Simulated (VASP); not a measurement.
# Mg2Rh (I4/mmm) in VASP: notebook

The runs below take Mg2Rh through single point, relaxation of cell and atoms, with PBEsol.

Everything below comes from runs of VASP 6.6.1. Logs are shortened: lines on timing, memory, paths and dates and some standing lists are left out, and cuts for length are marked.

## Step 1: The cell of the first run

It takes space group I4/mmm (No. 139, tetragonal). Conventional cell: a = 3.168 Å, b = 3.168 Å, c = 10.041 Å, α = 90.00°, β = 90.00°, γ = 90.00°. Within 3.6 Å of Mg (site symmetry 4mm) lie 5 Rh at 2.66 to 3.58 Å and 9 Mg at 2.88 to 3.17 Å. Within 3.6 Å of Rh (site symmetry 4/mmm) lie 10 Mg at 2.66 to 3.58 Å and 4 Rh at 3.17 Å.

## Step 2: Single point, PBEsol

INCAR reads:

```
SYSTEM = Mg2Rh
  PREC = Accurate
  ENCUT = 520
  EDIFF = 1E-7
  ISMEAR = 0
  SIGMA = 0.1
  LREAL = .FALSE.
  LASPH = .TRUE.
  NELM = 100
  ALGO = Normal
  ISIF = 2
  LWAVE = .FALSE.
  LCHARG = .FALSE.
  GGA = PS
  NBANDS = 28
```

KPOINTS reads:

```
regular mesh
0
G
  12 12 4
  0 0 0
```

POSCAR reads:

```
Mg2Rh
1.0
    3.1677861471      0.0000000000      0.0000000000
    0.0000000000      3.1677861471      0.0000000000
    0.0000000000      0.0000000000     10.0407243737
Mg Rh
4 2
Direct
    0.5000000000      0.5000000000      0.1433265907
    0.0000000000      0.0000000000      0.3566734093
    0.0000000000      0.0000000000      0.6433265907
    0.5000000000      0.5000000000      0.8566734093
    0.0000000000      0.0000000000      0.0000000000
    0.5000000000      0.5000000000      0.5000000000
```

Potentials or basis: VASP PAW PBE potentials, release 64 (Mg, Rh_pv).

The run is started by

```sh
$ cat potpaw_PBE.64/Mg/POTCAR potpaw_PBE.64/Rh_pv/POTCAR > POTCAR
$ mpirun -np 1 vasp_std > vasp.out
```

OUTCAR:

```text
SYSTEM = Mg2Rh
   PREC = Accurate
   ENCUT = 520
   EDIFF = 1E-7
   ISMEAR = 0
   LREAL = .FALSE.
   LASPH = .TRUE.
   NELM = 100
   ISIF = 2
   GGA = PS

 ion  position               nearest neighbor table
   1  0.500  0.500  0.143-   5 2.66   5 2.66   5 2.66   5 2.66   4 2.88   2 3.10   2 3.10   2 3.10
                             2 3.10
   2  0.000  0.000  0.357-   6 2.66   6 2.66   6 2.66   6 2.66   3 2.88   1 3.10   1 3.10   1 3.10
                             1 3.10
   3  0.000  0.000  0.643-   6 2.66   6 2.66   6 2.66   6 2.66   2 2.88   4 3.10   4 3.10   4 3.10
                             4 3.10
   4  0.500  0.500  0.857-   5 2.66   5 2.66   5 2.66   5 2.66   1 2.88   3 3.10   3 3.10   3 3.10
                             3 3.10
   5  0.000  0.000  0.000-   1 2.66   4 2.66   1 2.66   4 2.66   1 2.66   4 2.66   1 2.66   4 2.66

   6  0.500  0.500  0.500-   2 2.66   3 2.66   2 2.66   3 2.66   2 2.66   3 2.66   2 2.66   3 2.66

  LATTYP: Found a simple tetragonal cell.
 ALAT       =     3.1677861471
 C/A-ratio  =     3.1696345357

  Lattice vectors:

 A1 = (   3.1677861471,   0.0000000000,   0.0000000000)
 A2 = (   0.0000000000,   3.1677861471,   0.0000000000)
 A3 = (   0.0000000000,   0.0000000000,  10.0407243737)

Analysis of symmetry for initial positions (statically):
=====================================================================
 Subroutine PRICEL returns following result:

  LATTYP: Found a body centered tetragonal cell.
 ALAT       =     3.1677861471
 C/A-ratio  =     3.1696345357

  Lattice vectors:

 A1 = (  -1.5838930736,   1.5838930736,   5.0203621868)
 A2 = (   1.5838930736,  -1.5838930736,   5.0203621869)
 A3 = (   1.5838930736,   1.5838930735,  -5.0203621868)

   2 primitive cells build up your supercell.

 Routine SETGRP: Setting up the symmetry group for a
 simple tetragonal supercell.

 Subroutine GETGRP returns: Found 16 space group operations
 (whereof 16 operations were pure point group operations)
 out of a pool of 16 trial point group operations.

The static configuration has the point symmetry D_4h.

Analysis of symmetry for dynamics (positions and initial velocities):
=====================================================================
 Subroutine PRICEL returns following result:

  LATTYP: Found a body centered tetragonal cell.
 ALAT       =     3.1677861471
 C/A-ratio  =     3.1696345357

  Lattice vectors:

 A1 = (  -1.5838930736,   1.5838930736,   5.0203621868)
 A2 = (   1.5838930736,  -1.5838930736,   5.0203621869)
 A3 = (   1.5838930736,   1.5838930735,  -5.0203621868)

   2 primitive cells build up your supercell.

 Routine SETGRP: Setting up the symmetry group for a
 simple tetragonal supercell.

 Subroutine GETGRP returns: Found 16 space group operations
 (whereof 16 operations were pure point group operations)
 out of a pool of 16 trial point group operations.

The dynamic configuration has the point symmetry D_4h.

 Subroutine INISYM returns: Found 16 space group operations
 (whereof 16 operations are pure point group operations),
 and found     2 'primitive' translations

----------------------------------------------------------------------------------------

                                     Primitive cell

  volume of cell :      50.3787

  direct lattice vectors                    reciprocal lattice vectors
    -1.583893074  1.583893074  5.020362187     0.000000000  0.315677875  0.099594408
     1.583893074 -1.583893074  5.020362187     0.315677875  0.000000000  0.099594408
     1.583893074  1.583893074 -5.020362187     0.315677875  0.315677875 -0.000000000

  length of vectors
     5.497405845  5.497405845  5.497405845     0.331015962  0.331015962  0.446435932

  position of ions in fractional coordinates (direct lattice)
     0.643326591  0.643326591  0.000000000
     0.356673409  0.356673409  1.000000000
     0.000000000  1.000000000  1.000000000

  ion indices of the primitive-cell ions
   primitive index   ion index
                 1           1
                 2           4
                 3           6

----------------------------------------------------------------------------------------

 KPOINTS: regular mesh

Automatic generation of k-mesh.
 Grid dimensions read from file:
 generate k-points for:   12   12    4

 Generating k-lattice:

  Cartesian coordinates                     Fractional coordinates (reciprocal lattice)
     0.026306490  0.000000000  0.000000000     0.083333333  0.000000000  0.000000000
     0.000000000  0.026306490  0.000000000     0.000000000  0.083333333  0.000000000
     0.000000000  0.000000000  0.024898602     0.000000000  0.000000000  0.250000000

  Length of vectors
     0.026306490  0.026306490  0.024898602

  Shift w.r.t. Gamma in fractional coordinates (k-lattice)
     0.000000000  0.000000000  0.000000000

 Subroutine IBZKPT returns following result:
 ===========================================

 Found     84 irreducible k-points:

 Following reciprocal coordinates:
            Coordinates               Weight
  0.000000  0.000000  0.000000      1.000000
  0.083333  0.000000  0.000000      4.000000
  0.166667  0.000000  0.000000      4.000000
  0.250000  0.000000  0.000000      4.000000
  0.333333  0.000000  0.000000      4.000000
  0.416667  0.000000  0.000000      4.000000
[... 16 lines left out ...]
  0.333333  0.333333  0.000000      4.000000
  0.416667  0.333333  0.000000      8.000000
 [... further k-points ...]
   k-points           NKPTS =     84   k-points in BZ     NKDIM =     84   number of bands    NBANDS=     28
   number of dos      NEDOS =    301   number of ions     NIONS =      6
   total plane-waves  NPLWV =  46080
   dimension x,y,z NGX =    24 NGY =   24 NGZ =   80
   dimension x,y,z NGXF=    48 NGYF=   48 NGZF=  160
   ions per type =               4   2
   NGX,Y,Z   is equivalent  to a cutoff of  12.60, 12.60, 13.25 a.u.
   NGXF,Y,Z  is equivalent  to a cutoff of  25.19, 25.19, 26.49 a.u.
 SYSTEM =  Mg2Rh
   PREC   = accura    normal or accurate (medium, high low for compatibility)
   ISTART =      0    job   : 0-new  1-cont  2-samecut
   ICHARG =      2    charge: 1-file 2-atom 10-const
   ISPIN  =      1    spin polarized calculation?
   LNONCOLLINEAR =      F non collinear calculations
   LSORBIT =      F    spin-orbit coupling
   LASPH  =      T    aspherical Exc in radial PAW
   ENCUT  =  520.0 eV  38.22 Ry    6.18 a.u.   5.89  5.89 18.67*2*pi/ulx,y,z
   NELM   =    100;   NELMIN=  2; NELMDL= -5     # of ELM steps
   EDIFF  = 0.1E-06   stopping-criterion for ELM
   LREAL  =      F    real-space projection
   EDIFFG = 0.1E-05   stopping-criterion for IOM
   NSW    =      0    number of steps for IOM
   IBRION =     -1    ionic relax: 0-MD 1-quasi-New 2-CG
   NFREE  =      0    steps in history (QN), initial steepest desc. (CG)
   ISIF   =      2    stress and relaxation
   ISYM   =      2    0-nonsym 1-usesym 2-fastsym
   POTIM  = 0.5000    time-step for ionic-motion
   TEBEG  =    0.0;   TEEND  =   0.0 temperature during run
   PSTRESS=    0.0 pullay stress
   NELECT =      38.0000    total number of electrons
   NUPDOWN=      -1.0000    fix difference up-down
   EMIN   =  10.00;   EMAX   =-10.00  energy-range for DOS
   EFERMI =   0.00;   METHOD = LEGACY
   ISMEAR =     0;   SIGMA  =   0.10  broadening in eV -4-tet -1-fermi 0-gaus
   EFERMI_NEDOS =   21; number of points for ismear=-14 and -15
   IALGO  =     38    algorithm
   IMIX   =      4    mixing-type and parameters
     AMIX     =   0.40;   BMIX     =  1.00
     AMIX_MAG =   1.60;   BMIX_MAG =  1.00
  volume/ion in A,a.u.               =      16.79       113.32
  Fermi-wavevector in a.u.,A,eV,Ry     =   1.182798  2.235163 19.034690  1.399010
  Thomas-Fermi vector in A             =   2.319045
   LORBIT       =      0    0 simple, 1 ext, 2 COOP (PROOUT), +10 PAW based schemes
   GGA     = PS    functional components
   LHFCALC =     F    Hartree Fock is set to
   AEXX    =    0.0000 exact exchange contribution
   IVDW    =     0    specifies the selected vdW correction
   LEPSILON=     F    determine dielectric tensor
   LRPA    =     F    only Hartree local field effects (RPA)
 non-spin polarized calculation
 Gauss-broadening in eV      SIGMA  =   0.10
  energy-cutoff  :      520.00
  volume of cell :      100.76
 maximum number of plane-waves:      2744
 NGX is ok and might be reduce to    24
   NGX = 11   NGY = 11   NGZ = 37

 number of electron      37.9999984 magnetization

 Free energy of the ion-electron system (eV)
  ---------------------------------------------------
  ext. energy  EPLUGINS =         0.00000000
  ---------------------------------------------------
  free energy    TOTEN  =       -25.39950594 eV

  energy without entropy =      -25.39014556  energy(sigma->0) =      -25.39482575

 E-fermi :   5.2597     XC(G=0): -10.5976

 val. band max:        5.2505517741   @ k =   0.5000   0.3333   0.0000
 cond. band min:       5.2614661524   @ k =   0.2500   0.0833   0.2500
 fundamental gap:      0.0109143783
 Fermi energy:         5.2596573848

 k-point     1 :       0.0000    0.0000    0.0000
  band No.  band energies     occupation
      1     -40.2070      2.00000
      2     -40.2070      2.00000
      3     -40.2070      2.00000
      4     -40.2070      2.00000
      5     -40.1977      2.00000
      6     -40.1977      2.00000
[... 20 lines left out ...]
     27      13.7099      0.00000
     28      13.8235      0.00000

 k-point     2 :       0.0833    0.0000    0.0000
  band No.  band energies     occupation
      1     -40.2118      2.00000
      2     -40.2118      2.00000
      3     -40.2067      2.00000
      4     -40.2066      2.00000
      5     -40.1973      2.00000
      6     -40.1972      2.00000
[... 20 lines left out ...]
     27      13.5615      0.00000
     28      14.0187      0.00000

 k-point     3 :       0.1667    0.0000    0.0000
  band No.  band energies     occupation
      1     -40.2250      2.00000
      2     -40.2250      2.00000
      3     -40.2056      2.00000
      4     -40.2056      2.00000
      5     -40.1961      2.00000
      6     -40.1960      2.00000
[... 616 lines left out ...]
      3     -40.2554      2.00000
      4     -40.2553      2.00000
      5     -40.1880      2.00000
      6     -40.1880      2.00000
[... 20 lines left out ...]
     27      10.9609      0.00000
     28      11.9730      0.00000

 k-point    24 :       0.4167    0.3333    0.0000
  band No.  band energies     occupation
      1     -40.2685      2.00000
      2     -40.2685      2.00000
      3     -40.2544      2.00000
      4     -40.2544      2.00000
      5     -40.1869      2.00000
      6     -40.1868      2.00000
[... 20 lines left out ...]
     27      10.9024      0.00000
     28      11.3770      0.00000

 [... further k-points ...]
[... 5 lines left out ...]
  --------------------------------------------------------------------------------------
  -------------------------------------------------------------------------------------
  Total       -0.0329697     -0.0329697      0.0766064      0.0000000      0.0000000      0.0000000
  in kB       -0.5242631     -0.5242631      1.2181450      0.0000000      0.0000000      0.0000000
  external PRESSURE =       0.0565396 kB  Pullay stress =       0.0000000 kB

 VOLUME and BASIS-vectors are now :
 -----------------------------------------------------------------------------
  energy-cutoff  :      520.00
  volume of cell :      100.76
      direct lattice vectors                 reciprocal lattice vectors
     3.167786147  0.000000000  0.000000000     0.315677875  0.000000000  0.000000000
     0.000000000  3.167786147  0.000000000     0.000000000  0.315677875  0.000000000
     0.000000000  0.000000000 10.040724374     0.000000000  0.000000000  0.099594408

 POSITION                                       TOTAL-FORCE (eV/Angst)
 -----------------------------------------------------------------------------------
      1.58389      1.58389      1.43910        -0.000000     -0.000000      0.009308
      0.00000      0.00000      3.58126         0.000000     -0.000000     -0.009308
      0.00000      0.00000      6.45946        -0.000000     -0.000000      0.009308
      1.58389      1.58389      8.60162        -0.000000     -0.000000     -0.009308
      0.00000      0.00000      0.00000        -0.000000     -0.000000      0.000000
      1.58389      1.58389      5.02036         0.000000      0.000000      0.000000
 -----------------------------------------------------------------------------------
    total drift:                                0.000000      0.000000      0.000000

  FREE ENERGIE OF THE ION-ELECTRON SYSTEM (eV)
  ---------------------------------------------------
  free  energy   TOTEN  =       -25.3995059390 eV

  energy  without entropy=      -25.3901455624  energy(sigma->0) =      -25.39482575
```

It took 61 s on 1 thread of Intel Xeon 6975P-C (Granite Rapids), shared host; peak memory 0.34 GiB.

What came out:

```yaml
Free_energy: -25.3995 eV
Pressure: 0.0 GPa
Largest_force: 0.009 eV/Å
Band_gap_on_the_k_mesh: zero (bands 19 and 20 overlap by 2.38 eV)
```

Forces on the atoms (eV/Å):
```
Mg   0.000  0.000  0.009
Mg   0.000  0.000 -0.009
Mg   0.000  0.000  0.009
Mg   0.000  0.000 -0.009
Rh   0.000  0.000  0.000
Rh   0.000  0.000  0.000
```

Stress tensor (GPa, compression positive):
```
-0.05  0.00  0.00
 0.00 -0.05  0.00
 0.00  0.00  0.12
```

Levels at points of the mesh, in eV from the Fermi level:
```csv
k point,band 16,band 17,band 18,band 19,band 20,band 21,band 22,band 23
"(0.00, 0.00, 0.00)",-1.13,-1.13,-0.80,-0.63,-0.63,1.31,5.75,7.17
"(0.50, 0.00, 0.00)",-1.62,-1.02,-1.02,-0.91,-0.91,0.80,0.80,3.20
"(0.50, 0.50, 0.00)",-0.07,0.19,0.19,1.41,1.41,2.20,2.20,2.86
"(0.00, 0.00, 0.50)",-1.15,-1.15,-1.15,-0.63,-0.63,3.41,3.41,7.62
"(0.50, 0.00, 0.50)",-1.62,-1.02,-1.02,-0.38,-0.38,0.67,0.67,2.78
"(0.50, 0.50, 0.50)",0.19,0.53,0.53,0.53,0.53,2.32,2.32,2.78
```

Caveat: the PAW data sets were made with another functional, which shifts forces and pressure a little.

(Part 1 of 2 ends here.)
